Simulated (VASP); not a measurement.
# SrClF: NMR shieldings, part 2 of 5

Wanted: the shieldings and field gradients at the nuclei of SrClF. The cell has space group P4/nmm. The start is a cell from a database of measured crystal structures.

VASP 6.6.1, plane waves and PAW; the level of theory is named at each step.

So far. Step 2 (Ground state): The cell has a gap of 5.61 eV on this mesh and a pressure of -4.1 GPa, which holds the misfit of the given cell and coordinates with this functional, and any error of cutoff, mesh and data sets. Spin-orbit coupling is left out, which can shift or reorder these edges. Forces of up to 0.19 eV/Å remain in these settings, with PBE data sets under LDA.

### 3. Shielding tensors

This step: chemical shifts by linear response (GIPAW), LDA; plane waves and PAW (Sr_sv, Cl, F) (VASP 6.6.1).

LCHIMAG computes the induced currents by linear response. It needs tightly converged orbitals and a cutoff well above the default; LEFG adds the field gradients at no cost.

INCAR

```
SYSTEM = SrClF
PREC = Accurate
ENCUT = 560
EDIFF = 1E-09
NELM = 100
ISMEAR = 0
SIGMA = 0.01
LREAL = .FALSE.
ALGO = Normal
GGA = CA
NBANDS = 30
LWAVE = .FALSE.
LCHARG = .FALSE.
KPAR = 2
LCHIMAG = .TRUE.
LEFG = .TRUE.
DQ = 0.001
ICHIBARE = 1
LNMR_SYM_RED = .TRUE.
```

POSCAR

```
SrClF
1.0
    4.1259000000      0.0000000000      0.0000000000
    0.0000000000      4.1259000000      0.0000000000
    0.0000000000      0.0000000000      6.9579000000
Sr Cl F
2 2 2
Direct
    0.5000000000      0.0000000000      0.2015000000
    0.0000000000      0.5000000000      0.7985000000
    0.5000000000      0.0000000000      0.6429000000
    0.0000000000      0.5000000000      0.3571000000
    0.0000000000      0.0000000000      0.0000000000
    0.5000000000      0.5000000000      0.0000000000
```

KPOINTS

```
Automatic mesh
0
Gamma
6 6 4
0 0 0
```

The projector-augmented-wave data sets are Sr_sv, Cl and F (LDA family, release 64).

Run with:

```console
> mpirun -np 2 vasp_std
```

The log of the run:

```text
[banner, memory and clock lines left out]
running    2 mpi-ranks, on    1 nodes
 distrk:  each k-point on    1 cores,    2 groups
 distr:  one band on    1 cores,    1 groups

 POSCAR found type information on POSCAR SrClF
 POSCAR found :  3 types and       6 ions
 LDA part: xc-table for (Slater(with rela. corr.)+CA(PZ))
 , standard interpolation
 POSCAR, INCAR and KPOINTS ok, starting setup
 FFT: planning ... GRIDC
 FFT: planning ... GRID_SOFT
 FFT: planning ... GRID
 WAVECAR not read
 entering main loop
       N       E                     dE             d eps       ncg     rms          rms(c)
DAV:   1     0.336090427114E+03    0.33609E+03   -0.25100E+04  1800   0.157E+03
DAV:   2    -0.119333909410E+02   -0.34802E+03   -0.33918E+03  2424   0.339E+02
DAV:   3    -0.337780248308E+02   -0.21845E+02   -0.21782E+02  2482   0.825E+01
DAV:   4    -0.348677169472E+02   -0.10897E+01   -0.10884E+01  2794   0.133E+01
DAV:   5    -0.348818367752E+02   -0.14120E-01   -0.14118E-01  2324   0.157E+00    0.217E+01
DAV:   6    -0.331293252323E+02    0.17525E+01   -0.80082E+00  2100   0.147E+01    0.171E+01
DAV:   7    -0.330489574747E+02    0.80368E-01   -0.63396E-01  2488   0.457E+00    0.672E+00
DAV:   8    -0.330243939088E+02    0.24564E-01   -0.51753E-02  2422   0.166E+00    0.710E-01
DAV:   9    -0.330239812627E+02    0.41265E-03   -0.16658E-02  2752   0.747E-01    0.393E-01
DAV:  10    -0.330238655832E+02    0.11568E-03   -0.30091E-03  2142   0.318E-01    0.100E-01
DAV:  11    -0.330238440403E+02    0.21543E-04   -0.37842E-04  2216   0.105E-01    0.662E-02
DAV:  12    -0.330238392366E+02    0.48037E-05   -0.24270E-05  2610   0.303E-02    0.242E-02
DAV:  13    -0.330238371076E+02    0.21290E-05   -0.14052E-05  2282   0.267E-02    0.541E-03
DAV:  14    -0.330238371284E+02   -0.20801E-07   -0.17023E-06  2228   0.761E-03    0.302E-03
DAV:  15    -0.330238371218E+02    0.65588E-08   -0.14258E-07  2426   0.197E-03    0.111E-03
DAV:  16    -0.330238371074E+02    0.14388E-07   -0.73390E-08  2382   0.181E-03    0.316E-04
DAV:  17    -0.330238371080E+02   -0.51068E-09   -0.12379E-08  2364   0.593E-04    0.195E-04
DAV:  18    -0.330238371077E+02    0.21191E-09   -0.10501E-09  1488   0.196E-04
ion   1
     0.0000000     0.0000000     0.0000000    -0.2506695     0.0000000     0.0000000
     0.0000516     0.0000000     0.0000000    -0.2506695     0.0000000     0.0000000
     0.0000711     0.0000000     0.0000000    -0.2506695     0.0000000     0.0000000
     0.0000979     0.0000000     0.0000000    -0.2506695     0.0000000     0.0000000
     0.0001348     0.0000000     0.0000000    -0.2506695     0.0000000     0.0000000

     0.0000000     0.0000000     0.0000000    -2.7701130     0.0000000     0.0000000
     0.0000516     0.0000000     0.0000000    -2.7699827     0.0000000     0.0000000
     0.0000711     0.0000000     0.0000000    -2.7699126     0.0000000     0.0000000
     0.0000979     0.0000000     0.0000000    -2.7698009     0.0000000     0.0000000
     0.0001348     0.0000000     0.0000000    -2.7696236     0.0000000     0.0000000

ion   2
     0.0000000     0.0000000     0.0000000    -0.2506695     0.0000000    -0.0000000
     0.0000516     0.0000000     0.0000000    -0.2506695     0.0000000    -0.0000000
     0.0000711     0.0000000     0.0000000    -0.2506695     0.0000000    -0.0000000
     0.0000979     0.0000000     0.0000000    -0.2506695     0.0000000    -0.0000000
     0.0001348     0.0000000     0.0000000    -0.2506695     0.0000000    -0.0000000

     0.0000000     0.0000000     0.0000000    -2.7701130     0.0000000    -0.0000000
     0.0000516     0.0000000     0.0000000    -2.7699827     0.0000000    -0.0000000
     0.0000711     0.0000000     0.0000000    -2.7699126     0.0000000    -0.0000000
     0.0000979     0.0000000     0.0000000    -2.7698009     0.0000000    -0.0000000
     0.0001348     0.0000000     0.0000000    -2.7696236     0.0000000    -0.0000000

ion   3
     0.0000000     0.0000000    -0.0000000     0.7108301    -0.0000000    -0.0000000
     0.0000382     0.0000000    -0.0000000     0.7108301    -0.0000000    -0.0000000
     0.0000526     0.0000000    -0.0000000     0.7108301    -0.0000000    -0.0000000
     0.0000724     0.0000000    -0.0000000     0.7108301    -0.0000000    -0.0000000
     0.0000997     0.0000000    -0.0000000     0.7108301    -0.0000000    -0.0000000

     0.0000000     0.0000000    -0.0000000    11.6516144    -0.0000000    -0.0000000
     0.0000382     0.0000000    -0.0000000    11.6515727    -0.0000000    -0.0000000
     0.0000526     0.0000000    -0.0000000    11.6515475    -0.0000000    -0.0000000
     0.0000724     0.0000000    -0.0000000    11.6515057    -0.0000000    -0.0000000
     0.0000997     0.0000000    -0.0000000    11.6514368    -0.0000000    -0.0000000

ion   4
     0.0000000     0.0000000     0.0000000     0.7108301    -0.0000000    -0.0000000
     0.0000382     0.0000000     0.0000000     0.7108301    -0.0000000    -0.0000000
     0.0000526     0.0000000     0.0000000     0.7108301    -0.0000000    -0.0000000
     0.0000724     0.0000000     0.0000000     0.7108301    -0.0000000    -0.0000000
     0.0000997     0.0000000     0.0000000     0.7108301    -0.0000000    -0.0000000

     0.0000000     0.0000000     0.0000000    11.6516144    -0.0000000    -0.0000000
     0.0000382     0.0000000     0.0000000    11.6515727    -0.0000000    -0.0000000
     0.0000526     0.0000000     0.0000000    11.6515475    -0.0000000    -0.0000000
     0.0000724     0.0000000     0.0000000    11.6515057    -0.0000000    -0.0000000
     0.0000997     0.0000000     0.0000000    11.6514368    -0.0000000    -0.0000000

ion   5
     0.0000000     0.0000000     0.0000000    -0.8239397    -0.0000000    -0.0000000
     0.0000310     0.0000000     0.0000000    -0.8239397    -0.0000000    -0.0000000
     0.0000427     0.0000000     0.0000000    -0.8239397    -0.0000000    -0.0000000
     0.0000588     0.0000000     0.0000000    -0.8239396    -0.0000000    -0.0000000
     0.0000810     0.0000000     0.0000000    -0.8239396    -0.0000000    -0.0000000

     0.0000000     0.0000000     0.0000000    -3.0483302    -0.0000000    -0.0000000
     0.0000310     0.0000000     0.0000000    -3.0483291    -0.0000000    -0.0000000
     0.0000427     0.0000000     0.0000000    -3.0483283    -0.0000000    -0.0000000
     0.0000588     0.0000000     0.0000000    -3.0483271    -0.0000000    -0.0000000
     0.0000810     0.0000000     0.0000000    -3.0483249    -0.0000000    -0.0000000

ion   6
     0.0000000     0.0000000     0.0000000    -0.8239397    -0.0000000     0.0000000
     0.0000310     0.0000000     0.0000000    -0.8239397    -0.0000000     0.0000000
[...]
DAV:   3    -0.906362084626E+03   -0.18753E-04   -0.18753E-04  2570   0.550E-02
DAV:   4    -0.906362084905E+03   -0.27876E-06   -0.27867E-06  2498   0.790E-03
DAV:   5    -0.906362084916E+03   -0.10787E-07   -0.10807E-07  2566   0.104E-03
DAV:   6    -0.906362084916E+03   -0.13847E-09   -0.10211E-09  1564   0.134E-04
       N       E                     dE             d eps       ncg     rms
RMM:   1    -0.160490421518E+03   -0.16049E+03   -0.23528E+02  2752   0.628E+01
RMM:   2    -0.165808736813E+03   -0.53183E+01   -0.16345E+01  3349   0.112E+01
RMM:   3    -0.166127098859E+03   -0.31836E+00   -0.86570E-01  3381   0.224E+00
RMM:   4    -0.166145309181E+03   -0.18210E-01   -0.46781E-02  3426   0.454E-01
RMM:   5    -0.166146155930E+03   -0.84675E-03   -0.22766E-03  3448   0.103E-01
RMM:   6    -0.166146200255E+03   -0.44325E-04   -0.13784E-04  3417   0.216E-02
RMM:   7    -0.166146202499E+03   -0.22440E-05   -0.59170E-06  3215   0.459E-03
RMM:   8    -0.166146202610E+03   -0.11109E-06   -0.32126E-07  2664   0.958E-04
RMM:   9    -0.166146202616E+03   -0.67099E-08   -0.21857E-08  2044   0.251E-04
RMM:  10    -0.166146202617E+03   -0.32995E-09   -0.86396E-10  1385   0.814E-05
BDIR= 3  IDIR= 1  IQ=  0
DAV:   1    -0.906378426734E+03   -0.90638E+03   -0.27265E-10  1428   0.953E-05
DAV:   2    -0.906378426734E+03    0.77989E-10   -0.53857E-11  1422   0.396E-05
       N       E                     dE             d eps       ncg     rms
RMM:   1    -0.160472734110E+03   -0.16047E+03   -0.23530E+02  2751   0.628E+01
RMM:   2    -0.165781609474E+03   -0.53089E+01   -0.16276E+01  3348   0.112E+01
RMM:   3    -0.166101525244E+03   -0.31992E+00   -0.87025E-01  3379   0.224E+00
RMM:   4    -0.166119775037E+03   -0.18250E-01   -0.46368E-02  3416   0.453E-01
RMM:   5    -0.166120623528E+03   -0.84849E-03   -0.23012E-03  3423   0.103E-01
RMM:   6    -0.166120667946E+03   -0.44418E-04   -0.13679E-04  3390   0.216E-02
RMM:   7    -0.166120670176E+03   -0.22306E-05   -0.58682E-06  3162   0.457E-03
RMM:   8    -0.166120670287E+03   -0.11070E-06   -0.30947E-07  2612   0.950E-04
RMM:   9    -0.166120670294E+03   -0.66767E-08   -0.22006E-08  2016   0.252E-04
RMM:  10    -0.166120670294E+03   -0.33543E-09   -0.85454E-10  1373   0.815E-05
BDIR= 3  IDIR= 1  IQ=  1
DAV:   1    -0.906394091375E+03   -0.90639E+03   -0.44071E-02  2076   0.114E+00
DAV:   2    -0.906394516515E+03   -0.42514E-03   -0.42514E-03  2460   0.308E-01
DAV:   3    -0.906394534690E+03   -0.18175E-04   -0.18175E-04  2564   0.546E-02
DAV:   4    -0.906394534966E+03   -0.27618E-06   -0.27610E-06  2498   0.783E-03
DAV:   5    -0.906394534977E+03   -0.10672E-07   -0.10688E-07  2566   0.104E-03
DAV:   6    -0.906394534977E+03   -0.93905E-10   -0.10182E-09  1564   0.134E-04
       N       E                     dE             d eps       ncg     rms
RMM:   1    -0.160453022038E+03   -0.16045E+03   -0.23525E+02  2751   0.628E+01
RMM:   2    -0.165756416999E+03   -0.53034E+01   -0.16234E+01  3349   0.112E+01
RMM:   3    -0.166074911525E+03   -0.31849E+00   -0.86642E-01  3379   0.224E+00
RMM:   4    -0.166093063351E+03   -0.18152E-01   -0.46125E-02  3425   0.452E-01
RMM:   5    -0.166093907321E+03   -0.84397E-03   -0.22930E-03  3447   0.103E-01
RMM:   6    -0.166093951626E+03   -0.44305E-04   -0.13602E-04  3418   0.216E-02
RMM:   7    -0.166093953847E+03   -0.22213E-05   -0.58394E-06  3213   0.457E-03
RMM:   8    -0.166093953958E+03   -0.11086E-06   -0.30790E-07  2661   0.950E-04
RMM:   9    -0.166093953965E+03   -0.66922E-08   -0.22096E-08  2048   0.252E-04
RMM:  10    -0.166093953965E+03   -0.33447E-09   -0.84602E-10  1387   0.815E-05
BDIR= 3  IDIR= 2  IQ= -1
DAV:   1    -0.906368376479E+03   -0.90637E+03   -0.41869E-02  2010   0.114E+00
DAV:   2    -0.906368779579E+03   -0.40310E-03   -0.40310E-03  2380   0.302E-01
DAV:   3    -0.906368799562E+03   -0.19983E-04   -0.19983E-04  2638   0.502E-02
DAV:   4    -0.906368799810E+03   -0.24727E-06   -0.24733E-06  2402   0.693E-03
DAV:   5    -0.906368799819E+03   -0.89713E-08   -0.89057E-08  2636   0.870E-04
DAV:   6    -0.906368799819E+03   -0.12392E-10   -0.65718E-10  1572   0.112E-04
       N       E                     dE             d eps       ncg     rms
RMM:   1    -0.155098831663E+03   -0.15510E+03   -0.20471E+02  2830   0.622E+01
RMM:   2    -0.159738927193E+03   -0.46401E+01   -0.15565E+01  3456   0.112E+01
RMM:   3    -0.160031610415E+03   -0.29268E+00   -0.74818E-01  3431   0.218E+00
RMM:   4    -0.160048608170E+03   -0.16998E-01   -0.45915E-02  3495   0.458E-01
RMM:   5    -0.160049409646E+03   -0.80148E-03   -0.20803E-03  3573   0.105E-01
RMM:   6    -0.160049451935E+03   -0.42289E-04   -0.13817E-04  3544   0.227E-02
RMM:   7    -0.160049454181E+03   -0.22464E-05   -0.61836E-06  3444   0.479E-03
RMM:   8    -0.160049454284E+03   -0.10338E-06   -0.30371E-07  2836   0.984E-04
RMM:   9    -0.160049454291E+03   -0.63770E-08   -0.20839E-08  2161   0.252E-04
RMM:  10    -0.160049454291E+03   -0.30684E-09   -0.79055E-10  1436   0.798E-05
BDIR= 3  IDIR= 2  IQ=  0
DAV:   1    -0.906378426734E+03   -0.90638E+03   -0.27266E-10  1428   0.953E-05
DAV:   2    -0.906378426734E+03   -0.21373E-10   -0.64859E-11  1422   0.396E-05
       N       E                     dE             d eps       ncg     rms
RMM:   1    -0.155098845212E+03   -0.15510E+03   -0.20478E+02  2829   0.622E+01
RMM:   2    -0.159739708135E+03   -0.46409E+01   -0.15551E+01  3455   0.112E+01
RMM:   3    -0.160035187740E+03   -0.29548E+00   -0.75423E-01  3431   0.218E+00
RMM:   4    -0.160052275285E+03   -0.17088E-01   -0.45872E-02  3487   0.457E-01
RMM:   5    -0.160053070209E+03   -0.79492E-03   -0.20381E-03  3547   0.104E-01
RMM:   6    -0.160053112504E+03   -0.42294E-04   -0.13884E-04  3486   0.226E-02
RMM:   7    -0.160053114760E+03   -0.22567E-05   -0.61396E-06  3369   0.478E-03
RMM:   8    -0.160053114866E+03   -0.10542E-06   -0.30304E-07  2757   0.986E-04
RMM:   9    -0.160053114872E+03   -0.64643E-08   -0.21361E-08  2119   0.254E-04
RMM:  10    -0.160053114873E+03   -0.31395E-09   -0.78944E-10  1413   0.802E-05
BDIR= 3  IDIR= 2  IQ=  1
DAV:   1    -0.906387864099E+03   -0.90639E+03   -0.41878E-02  2004   0.114E+00
DAV:   2    -0.906388267565E+03   -0.40347E-03   -0.40347E-03  2372   0.302E-01
DAV:   3    -0.906388287764E+03   -0.20199E-04   -0.20199E-04  2640   0.506E-02
DAV:   4    -0.906388288011E+03   -0.24782E-06   -0.24775E-06  2394   0.696E-03
DAV:   5    -0.906388288021E+03   -0.90747E-08   -0.92008E-08  2638   0.878E-04
DAV:   6    -0.906388288020E+03    0.67189E-10   -0.67126E-10  1580   0.113E-04
       N       E                     dE             d eps       ncg     rms
RMM:   1    -0.155101911531E+03   -0.15510E+03   -0.20477E+02  2829   0.622E+01
RMM:   2    -0.159742162448E+03   -0.46403E+01   -0.15554E+01  3455   0.112E+01
RMM:   3    -0.160037257948E+03   -0.29510E+00   -0.75335E-01  3432   0.218E+00
RMM:   4    -0.160054297427E+03   -0.17039E-01   -0.45754E-02  3494   0.457E-01
RMM:   5    -0.160055091388E+03   -0.79396E-03   -0.20412E-03  3570   0.105E-01
RMM:   6    -0.160055134077E+03   -0.42690E-04   -0.14008E-04  3544   0.228E-02
RMM:   7    -0.160055136370E+03   -0.22932E-05   -0.61822E-06  3437   0.483E-03
RMM:   8    -0.160055136477E+03   -0.10708E-06   -0.30865E-07  2839   0.100E-03
RMM:   9    -0.160055136484E+03   -0.65732E-08   -0.21550E-08  2159   0.255E-04
RMM:  10    -0.160055136484E+03   -0.31872E-09   -0.79006E-10  1430   0.803E-05
       N       E                     dE             d eps       ncg     rms
RLQ:   1    -0.151512557918E+01   -0.15151E+01   -0.23347E+00  2578   0.688E+00
RLQ:   2    -0.155785956173E+01   -0.42734E-01   -0.10608E-01  3004   0.762E-01
RLQ:   3    -0.155963350098E+01   -0.17739E-02   -0.50822E-03  3097   0.138E-01
RLQ:   4    -0.155973523685E+01   -0.10174E-03   -0.28868E-04  3106   0.298E-02
RLQ:   5    -0.155973953963E+01   -0.43028E-05   -0.10105E-05  2967   0.593E-03
RLQ:   6    -0.155973977389E+01   -0.23426E-06   -0.85363E-07  2548   0.133E-03
RLQ:   7    -0.155973978375E+01   -0.98657E-08   -0.19796E-08  1853   0.276E-04
RLQ:   8    -0.155973978428E+01   -0.52866E-09   -0.17695E-09  1226   0.904E-05
```

Elapsed: 24 min, on 2 MPI ranks of AMD EPYC 7R43, shared host; peak memory 1.4 GiB; 48 min of CPU time.

[end of part 2 of 5]

[Lines on the potential files, build, host, timing and source positions are cut from VASP's logs without a mark.]

[Logs are printed without paths, hosts, clocks, repeated set-up lines and the standing remarks that a program may print on its own settings, such as how far it seeks lower states.]

[Hosts, paths, dates, database ids (printed as entryN), source tags and the programs' standing remarks are cut or masked in the printed files.]
